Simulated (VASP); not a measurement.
**A VASP study of CaMn2As2 (LDA): structure first, properties next**

What structure and properties does LDA give CaMn2As2, and how near are they to the measured ones? The steps: magnetic start: ferromagnetic, magnetic start: antiferromagnetic within the cell, magnetic start: antiferromagnetic, q = (0, 0, 1/2), magnetic start: antiferromagnetic, q = (1/2, 1/2, 1/2), magnetic start: antiferromagnetic, q = (1/2, 1/2, 0), the orders side by side, full relaxation (LDA), second relaxation, single point with fields (LDA), band structure (LDA), density of states (LDA), vibrations at Γ (LDA), electric field gradients (LDA), optical spectrum (LDA) and relaxing the atoms (LDA) with a changed input. A warning ahead: between some runs the electronic state changes, as is said there, so values from before and after such a change belong to different solutions. The start is a computed cell from the Materials Project.

Method: LDA, spin-polarised from a ferromagnetic start; plane waves and PAW (Ca_sv, Mn_pv, As), in the first sound run; inputs show where later runs differ, in VASP 6.6.1.

**What experiment says.**

“Antiferromagnetism in trigonal SrMn2As2 and CaMn2As2 single crystals” (2016, arxiv:1605.02052) reports for CaMn2As2, trigonal CaAl2Si2-type, by powder XRD Rietveld (crushed Sn-flux crystals, 300 K): lattice constant a (a, hexagonal setting) 4.2376 ± 0.0001 Å; lattice constant c (c, hexagonal setting) 7.0331 ± 0.0002 Å.

Most raw output is cut from this account.

## (1) The structure

Symmetry: P-3m1, No. 164, trigonal system. The conventional cell has a = 4.000 Å, b = 4.000 Å, c = 6.996 Å, α = 90.00°, β = 90.00°, γ = 120.00°. Ca has 6 As at 2.99 Å nearest. Mn has 4 As at 2.41 to 2.44 Å nearest. As has 4 Mn at 2.41 to 2.44 Å and 3 Ca at 2.99 Å nearest. Farther neighbours are not listed.

## (2) Magnetic start: ferromagnetic

The properties of a magnet depend on its order, so a few collinear patterns are compared first on the cell as listed, beginning with all moments parallel. LDA, the lowest rung, knows the local density alone.

File INCAR:

```
SYSTEM = CaMn2As2
PREC = Accurate
ENCUT = 400
EDIFF = 1E-06
NELM = 100
ISMEAR = 1
SIGMA = 0.2
LREAL = .FALSE.
ALGO = Normal
GGA = CA
NBANDS = 36
ISPIN = 2
MAGMOM = 0 4 4 0 0
LASPH = .TRUE.
LMAXMIX = 4
LORBIT = 11
LWAVE = .FALSE.
LCHARG = .FALSE.
KPAR = 8
ISIF = 2
```

File POSCAR:

```
CaMn2As2
1.0
    4.0003377127      0.0000000000      0.0000000000
   -2.0001688564      3.4643940829      0.0000000000
    0.0000000000      0.0000000000      6.9955350000
Ca Mn As
1 2 2
Direct
    0.0000000000      0.0000000000      0.0000000000
    0.3333333300      0.6666666700      0.6158690000
    0.6666666700      0.3333333300      0.3841310000
    0.6666666700      0.3333333300      0.7290990000
    0.3333333300      0.6666666700      0.2709010000
```

File KPOINTS:

```
Automatic mesh
0
Gamma
7 7 3
0 0 0
```

PAW data sets: Ca_sv, Mn_pv and As (LDA family, release 64).

Command:

```sh
> mpirun -np 8 vasp_std
```

The job ended after 9.4 s (8 MPI ranks of Intel Xeon 6975P-C (Granite Rapids), shared host; peak memory 1.9 GiB; 61 s of CPU time).

The k-mesh is coarse for a metal. At this level the cell is under a tension of 9.6 GPa, so at these settings it is away from equilibrium.

Numbers from this step:

```yaml
scf_cycles: 15
electrons: 46
bands: 36
irreducible_k_points: 20
symmetry_operations: 12
free_energy_toten: -35.05 eV
energy_at_zero_smearing: -35.06 eV
fermi_energy: 5.213 eV
pressure: -9.551 GPa
moment_of_the_cell_from_the_last_line_of_the_log: 4.493 μB
metallic_judged_on_the_points_sampled: yes
```

Spin moment in the PAW sphere by atom:

```csv
atom,spin moment in the PAW sphere (μB)
Ca1,-0.01
Mn2,2.26
Mn3,2.26
As4,-0.08
As5,-0.08
```

Force by atom:

```csv
atom,x (eV/Å),y (eV/Å),z (eV/Å),size
Ca1,0.000,0.000,0.000,0.000
Mn2,0.000,0.000,-0.294,0.294
Mn3,0.000,0.000,0.294,0.294
As4,0.000,0.000,-0.678,0.678
As5,0.000,0.000,0.678,0.678
```

The run ends ferromagnetic with a largest moment of 2.26 μB, and the mesh shows no gap.

## (3) Magnetic start: antiferromagnetic within the cell

This step: LDA, spin-polarised from an antiferromagnetic start; plane waves and PAW (Ca_sv, Mn_pv, As) (VASP 6.6.1).

Next, a pattern with opposite moments.

INCAR, as its differences from that of step 2:

```diff
@@ -10,5 +10,5 @@
 GGA = CA
-NBANDS = 36
+NBANDS = 31
 ISPIN = 2
-MAGMOM = 0 4 4 0 0
+MAGMOM = 0 4 -4 0 0
 LASPH = .TRUE.
```

POSCAR is that of step 2.

KPOINTS is that of step 2.

Command:

```sh
> mpirun -np 8 vasp_std
```

Run time: 9.8 s. Hardware: 8 MPI ranks; peak memory 1.9 GiB; 61 s of CPU time.

At this level the cell is under a tension of 5.1 GPa, so at these settings it is away from equilibrium.

Numbers from this step:

```
SCF cycles              : 16
bands                   : 31
free energy (TOTEN)     : -35.26 eV
energy at zero smearing : -35.26 eV
Fermi energy            : 5.410 eV
pressure                : -5.105 GPa
```

Spin moment in the PAW sphere by atom:

```csv
atom,spin moment in the PAW sphere (μB)
Ca1,0.00
Mn2,2.98
Mn3,-2.98
As4,-0.01
As5,0.01
```

Force by atom:

```csv
atom,x (eV/Å),y (eV/Å),z (eV/Å),size
Ca1,0.000,0.000,0.000,0.000
Mn2,0.000,0.000,-0.516,0.516
Mn3,0.000,0.000,0.516,0.516
As4,0.000,0.000,-0.399,0.399
As5,0.000,0.000,0.399,0.399
```

The energy lies -40.3 meV an atom from the first pattern. The run ends antiferromagnetic with a largest moment of 2.98 μB, and the mesh shows no gap.

## (4) Magnetic start: antiferromagnetic, q = (0, 0, 1/2)

System of this step: CaMn2As2. It takes space group P-3m1 (No. 164, trigonal). The conventional cell has a = 4.000 Å, b = 4.000 Å, c = 6.996 Å, α = 90.00°, β = 90.00°, γ = 120.00°. Ca has 6 As at 2.99 Å nearest. Nearest to Mn lie 4 As at 2.41 to 2.44 Å. As has 4 Mn at 2.41 to 2.44 Å and 3 Ca at 2.99 Å nearest. Farther neighbours are not listed.

Next, a pattern with opposite moments, which needs a doubled cell; q is given in the reciprocal vectors of the primitive cell.

INCAR, as its differences from that of step 3:

```diff
@@ -10,5 +10,5 @@
 GGA = CA
-NBANDS = 31
+NBANDS = 62
 ISPIN = 2
-MAGMOM = 0 4 -4 0 0
+MAGMOM = 0 0 4 -4 4 -4 0 0 0 0
 LASPH = .TRUE.
```

File POSCAR:

```
CaMn2As2
1.0
    4.0003377127      0.0000000000      0.0000000000
   -2.0001688564      3.4643940829      0.0000000000
    0.0000000000      0.0000000000     13.9910700000
Ca Mn As
2 4 4
Direct
    0.0000000000      0.0000000000      0.0000000000
    0.0000000000      0.0000000000      0.5000000000
    0.3333333300      0.6666666700      0.3079345000
    0.3333333300      0.6666666700      0.8079345000
    0.6666666700      0.3333333300      0.1920655000
    0.6666666700      0.3333333300      0.6920655000
    0.6666666700      0.3333333300      0.3645495000
    0.6666666700      0.3333333300      0.8645495000
    0.3333333300      0.6666666700      0.1354505000
    0.3333333300      0.6666666700      0.6354505000
```

File KPOINTS:

```
Automatic mesh
0
Gamma
7 7 2
0 0 0
```

Command:

```sh
> mpirun -np 8 vasp_std
```

Wall time 35 s (8 MPI ranks); peak memory 2.9 GiB; 3.7 min of CPU time.

At this level the cell is under a tension of 9.2 GPa, so at these settings it is away from equilibrium.

Numbers from this step:

```yaml
scf_cycles: 18
electrons: 92
bands: 62
irreducible_k_points: 16
free_energy_toten: -70.2048 eV
energy_at_zero_smearing: -70.2089 eV
fermi_energy: 5.228 eV
pressure: -9.238 GPa
```

Spin moment in the PAW sphere by atom:

```csv
atom,spin moment in the PAW sphere (μB)
Ca1,0.00
Ca2,0.00
Mn3,2.34
Mn4,-2.34
Mn5,2.34
Mn6,-2.34
As7,-0.08
As8,0.08
As9,-0.08
As10,0.08
```

Force by atom:

```csv
atom,x (eV/Å),y (eV/Å),z (eV/Å),size
Ca1,0.000,0.000,0.000,0.000
Ca2,0.000,0.000,0.000,0.000
Mn3,0.000,0.000,-0.211,0.211
Mn4,0.000,0.000,-0.211,0.211
Mn5,0.000,0.000,0.211,0.211
Mn6,0.000,0.000,0.211,0.211
As7,0.000,0.000,-0.581,0.581
As8,0.000,0.000,-0.581,0.581
As9,0.000,0.000,0.581,0.581
As10,0.000,0.000,0.581,0.581
```

The energy lies -9.6 meV an atom from the first pattern. The run ends antiferromagnetic with a largest moment of 2.34 μB, and the mesh shows no gap.

## (5) Magnetic start: antiferromagnetic, q = (1/2, 1/2, 1/2)

INCAR is that of step 4.

File POSCAR:

```
CaMn2As2
1.0
    8.0006754254      0.0000000000      0.0000000000
    2.0001688563      3.4643940829      0.0000000000
    4.0003377127      0.0000000000      6.9955350000
Ca Mn As
2 4 4
Direct
    0.0000000000      0.0000000000      0.0000000000
    0.5000000000      0.0000000000      0.0000000000
    0.5253988300      0.6666666700      0.6158690000
    0.0253988300      0.6666666700      0.6158690000
    0.9746011700      0.3333333300      0.3841310000
    0.4746011700      0.3333333300      0.3841310000
    0.8021171700      0.3333333300      0.7290990000
    0.3021171700      0.3333333300      0.7290990000
    0.6978828300      0.6666666700      0.2709010000
    0.1978828300      0.6666666700      0.2709010000
```

File KPOINTS:

```
Automatic mesh
0
Gamma
7 7 7
0 0 0
```

Command:

```sh
> mpirun -np 8 vasp_std
```

It took 3.6 min on 8 MPI ranks; peak memory 8.4 GiB.

Numbers from this step:

| Quantity | Value |
| --- | --- |
| SCF cycles | 17 |
| irreducible k-points | 100 |
| symmetry operations | 4 |
| free energy (TOTEN) | -70.2328 eV |
| energy at zero smearing | -70.2290 eV |
| Fermi energy | 5.29 eV |
| pressure | -5.130 GPa |

Spin moment in the PAW sphere by atom:

```csv
atom,spin moment in the PAW sphere (μB)
Ca1,0.00
Ca2,0.00
Mn3,2.90
Mn4,-2.90
Mn5,2.90
Mn6,-2.90
As7,0.01
As8,-0.01
As9,0.01
As10,-0.01
```

Force by atom:

| atom | x (eV/Å) | y (eV/Å) | z (eV/Å) | size |
| --- | --- | --- | --- | --- |
| Ca1 | 0.000 | 0.000 | 0.000 | 0.000 |
| Ca2 | 0.000 | 0.000 | 0.000 | 0.000 |
| Mn3 | -0.104 | 0.060 | -0.110 | 0.163 |
| Mn4 | -0.104 | 0.060 | -0.110 | 0.163 |
| Mn5 | 0.104 | -0.060 | 0.110 | 0.163 |
| Mn6 | 0.104 | -0.060 | 0.110 | 0.163 |
| As7 | 0.093 | -0.053 | -0.049 | 0.118 |
| As8 | 0.093 | -0.053 | -0.049 | 0.118 |
| As9 | -0.093 | 0.053 | 0.049 | 0.118 |
| As10 | -0.093 | 0.053 | 0.049 | 0.118 |

The energy lies -11.6 meV an atom from the first pattern. The run ends antiferromagnetic with a largest moment of 2.90 μB, and the mesh shows no gap.

## (6) Magnetic start: antiferromagnetic, q = (1/2, 1/2, 0)

INCAR is that of step 5.

File POSCAR:

```
CaMn2As2
1.0
    8.0006754254      0.0000000000      0.0000000000
    2.0001688563      3.4643940829      0.0000000000
    0.0000000000      0.0000000000      6.9955350000
Ca Mn As
2 4 4
Direct
    0.0000000000      0.0000000000      0.0000000000
    0.5000000000      0.0000000000      0.0000000000
    0.8333333300      0.6666666700      0.6158690000
    0.3333333300      0.6666666700      0.6158690000
    0.1666666700      0.3333333300      0.3841310000
    0.6666666700      0.3333333300      0.3841310000
    0.1666666700      0.3333333300      0.7290990000
    0.6666666700      0.3333333300      0.7290990000
    0.8333333300      0.6666666700      0.2709010000
    0.3333333300      0.6666666700      0.2709010000
```

File KPOINTS:

```
Automatic mesh
0
Gamma
7 7 3
0 0 0
```

Command:

```sh
> mpirun -np 8 vasp_std
```

Run time: 93 s. Hardware: 8 MPI ranks; peak memory 4.6 GiB; 10 min of CPU time.

At this level the cell is under a tension of 5.5 GPa, so at these settings it is away from equilibrium.

This step gave:

| Quantity | Value |
| --- | --- |
| irreducible k-points | 44 |
| free energy (TOTEN) | -70.2021 eV |
| energy at zero smearing | -70.1936 eV |
| Fermi energy | 5.264 eV |
| pressure | -5.527 GPa |

Spin moment in the PAW sphere by atom:

```csv
atom,spin moment in the PAW sphere (μB)
Ca1,0.00
Ca2,0.00
Mn3,2.84
Mn4,-2.84
Mn5,2.84
Mn6,-2.84
As7,0.00
As8,0.00
As9,0.00
As10,0.00
```

Force by atom:

```
atom  x (eV/Å)  y (eV/Å)  z (eV/Å)   size
 Ca1     0.000     0.000     0.000  0.000
 Ca2     0.000     0.000     0.000  0.000
 Mn3    -0.065     0.037    -0.169  0.185
 Mn4    -0.065     0.037    -0.169  0.185
 Mn5     0.065    -0.037     0.169  0.185
 Mn6     0.065    -0.037     0.169  0.185
 As7     0.068    -0.039    -0.083  0.114
 As8     0.068    -0.039    -0.083  0.114
 As9    -0.068     0.039     0.083  0.114
As10    -0.068     0.039     0.083  0.114
```

The energy lies -8.1 meV an atom from the first pattern. The run ends antiferromagnetic with a largest moment of 2.84 μB, and the mesh shows no gap.

## (7) The orders side by side

This step: collinear orders at LDA; plane waves and PAW (VASP 6.6.1).

No new run; the numbers come from the runs before.

Patterns, by row:

| start | atoms | energy less that of the first (meV/atom) | largest site moment (μB) | end state |
| --- | --- | --- | --- | --- |
| ferromagnetic | 5 | 0 | 2.26 | ferromagnetic |
| antiferromagnetic within the cell | 5 | -40.3 | 2.98 | antiferromagnetic |
| antiferromagnetic, q = (0, 0, 1/2) | 10 | -9.6 | 2.34 | antiferromagnetic |
| antiferromagnetic, q = (1/2, 1/2, 1/2) | 10 | -11.6 | 2.9 | antiferromagnetic |
| antiferromagnetic, q = (1/2, 1/2, 0) | 10 | -8.1 | 2.84 | antiferromagnetic |

The session goes on in the lowest magnetic state found: antiferromagnetic. The patterns fill cells of other size, so they are sampled unlike, which blurs small differences between them. The next one lies 28.6 meV an atom higher.

## (8) Full relaxation (LDA)

This step: LDA, spin-polarised from an antiferromagnetic start; plane waves and PAW (Ca_sv, Mn_pv, As) (VASP 6.6.1).

System of this step: CaMn2As2. It takes space group P-3m1 (No. 164, trigonal). Conventional cell: a = 4.000 Å, b = 4.000 Å, c = 6.996 Å, α = 90.00°, β = 90.00°, γ = 120.00°. Nearest to Ca lie 6 As at 2.99 Å. Mn has 4 As at 2.41 to 2.44 Å nearest. Nearest to As lie 4 Mn at 2.41 to 2.44 Å and 3 Ca at 2.99 Å. Farther neighbours are not listed.

The start need not lie at this functional's minimum. ISIF = 3 frees volume, shape and positions, and EDIFFG sets the threshold on forces and stress at which the search stops.

INCAR, as its differences from that of step 6:

```diff
@@ -10,5 +10,5 @@
 GGA = CA
-NBANDS = 62
+NBANDS = 31
 ISPIN = 2
-MAGMOM = 0 0 4 -4 4 -4 0 0 0 0
+MAGMOM = 0 2.98 -2.98 -0.01 0.01
 LASPH = .TRUE.
@@ -19,2 +19,5 @@
 KPAR = 8
-ISIF = 2
+IBRION = 2
+NSW = 60
+ISIF = 3
+EDIFFG = -0.01
```

File POSCAR:

```
CaMn2As2
1.0
    4.0003377127      0.0000000000      0.0000000000
   -2.0001688564      3.4643940829      0.0000000000
    0.0000000000      0.0000000000      6.9955350000
Ca Mn As
1 2 2
Direct
    0.0000000000      0.0000000000      0.0000000000
    0.3333333300      0.6666666700      0.6158690000
    0.6666666700      0.3333333300      0.3841310000
    0.6666666700      0.3333333300      0.7290990000
    0.3333333300      0.6666666700      0.2709010000
```

File KPOINTS:

```
Automatic mesh
0
Gamma
8 8 4
0 0 0
```

Command:

```sh
> mpirun -np 8 vasp_std
```

It took 2.2 min on 8 MPI ranks; peak memory 2.4 GiB; 15 min of CPU time.

The magnetic order is the lowest of the few collinear ones that converged above; longer or canted patterns were not tried. The run keeps the 12 symmetry operations of its start, so it cannot find a distortion of lower symmetry.

Relaxation path:

```csv
step,energy less that of the first step (eV),largest force (eV/Å),pressure (GPa),volume (Å³)
1,0.0000,0.5250,-5.14,96.95
2,-0.1469,0.3883,1.11,88.46
3,-0.1584,0.1725,-0.34,90.09
4,-0.1583,0.1570,-0.49,90.23
5,-0.1625,0.1264,-0.15,89.56
6,-0.1626,0.1463,-0.07,89.42
7,-0.1643,0.0929,0.19,89.09
8,-0.1648,0.0506,0.46,88.77
9,-0.1661,0.0241,0.33,88.96
10,-0.1669,0.0302,-0.02,89.33
11,-0.1669,0.0241,-0.02,89.28
12,-0.1669,0.0178,0.02,89.24
13,-0.1669,0.0210,0.04,89.26
14,-0.1669,0.0221,0.00,89.27
15,-0.1670,0.0229,0.00,89.28
16,-0.1671,0.0232,-0.01,89.29
17,-0.1671,0.0063,-0.01,89.28
```

```
conventional cell, symmetrised  before  after  change
                         a (Å)   4.000  3.900  -2.5 %
                         b (Å)   4.000  3.900  -2.5 %
                         c (Å)   6.996  6.777  -3.1 %
              volume (Å³/atom)   19.39  17.86  -7.9 %
```

The atoms that moved most (Å, as changes of fractional coordinates times the final cell):

```
atom     dx     dy      dz  length
 Mn3  0.000  0.000   0.054   0.054
 Mn2  0.000  0.000  -0.054   0.054
 As4  0.000  0.000   0.006   0.006
 As5  0.000  0.000  -0.006   0.006
```

Final coordinates:

```xyz
5
Lattice="3.9004 0.0000 0.0000 -1.9502 3.3778 0.0000 0.0000 0.0000 6.7768" Properties=species:S:1:pos:R:3 pbc="T T T"
Ca    0.0000    0.0000    0.0000
Mn    0.0000    2.2519    4.1200
Mn    1.9502    1.1259    2.6568
As    1.9502    1.1259    4.9474
As    0.0000    2.2519    1.8294
```

Numbers from this step:

| Item | Value |
| --- | --- |
| electrons | 46 |
| bands | 31 |
| irreducible k-points | 35 |
| symmetry operations | 12 |
| free energy (TOTEN) | -35.42 eV |
| energy at zero smearing | -35.42 eV |
| Fermi energy | 6.034 eV |
| pressure | -0.01120 GPa |
| SCF cycles over all ionic steps | 137 |

Spin moment in the PAW sphere by atom:

```
atom  spin moment in the PAW sphere (μB)
 Ca1                                0.00
 Mn2                                2.44
 Mn3                               -2.44
 As4                               -0.01
 As5                                0.01
```

It ends with a largest force of 0.006 eV/Å and a pressure of -0.01 GPa.

## (9) Second relaxation

A relaxation keeps the plane waves of the cell it began with, so it is repeated from the new cell, on a basis made for it.

INCAR is that of step 8.

File POSCAR:

```
CaMn2As2
1.0
    3.9004044980      0.0000000000      0.0000000000
   -1.9502022490      3.3778493803      0.0000000000
    0.0000000000      0.0000000000      6.7767537570
Ca Mn As
1 2 2
Direct
    0.0000000000      0.0000000000      0.0000000000
    0.3333333300      0.6666666700      0.6079550901
    0.6666666700      0.3333333300      0.3920449099
    0.6666666700      0.3333333300      0.7300514680
    0.3333333300      0.6666666700      0.2699485320
```

KPOINTS is that of step 8.

Command:

```sh
> mpirun -np 8 vasp_std
```

It took 13 s on 8 MPI ranks; peak memory 2.1 GiB; 92 s of CPU time.

Little changed from the start: no atom moved by 0.005 Å and no cell edge by 0.1 %.

Numbers from this step:

- free energy (TOTEN): -35.40 eV
- energy at zero smearing: -35.40 eV
- pressure: -0.04854 GPa
- SCF cycles over all ionic steps: 17

It ends with a largest force of 0.004 eV/Å and a pressure of -0.05 GPa. The volume moved by under 0.01 %: the run met its threshold at the first step.

(Part 1 of 3 ends here.)

[Lines on the potential files, build, host, timing and source positions are cut from VASP's logs without a mark.]

[Logs are printed without paths, hosts, clocks, repeated set-up lines and the standing remarks that a program may print on its own settings, such as how far it seeks lower states.]

[Hosts, paths, dates, database ids (printed as entryN), source tags and the programs' standing remarks are cut or masked in the printed files.]

[A measured line is paired with the nearest computed mode of its activity, which favours agreement.]

[In band tables of VASP the shares of atoms and orbitals are scaled to a sum of 1 inside the atoms' spheres.]
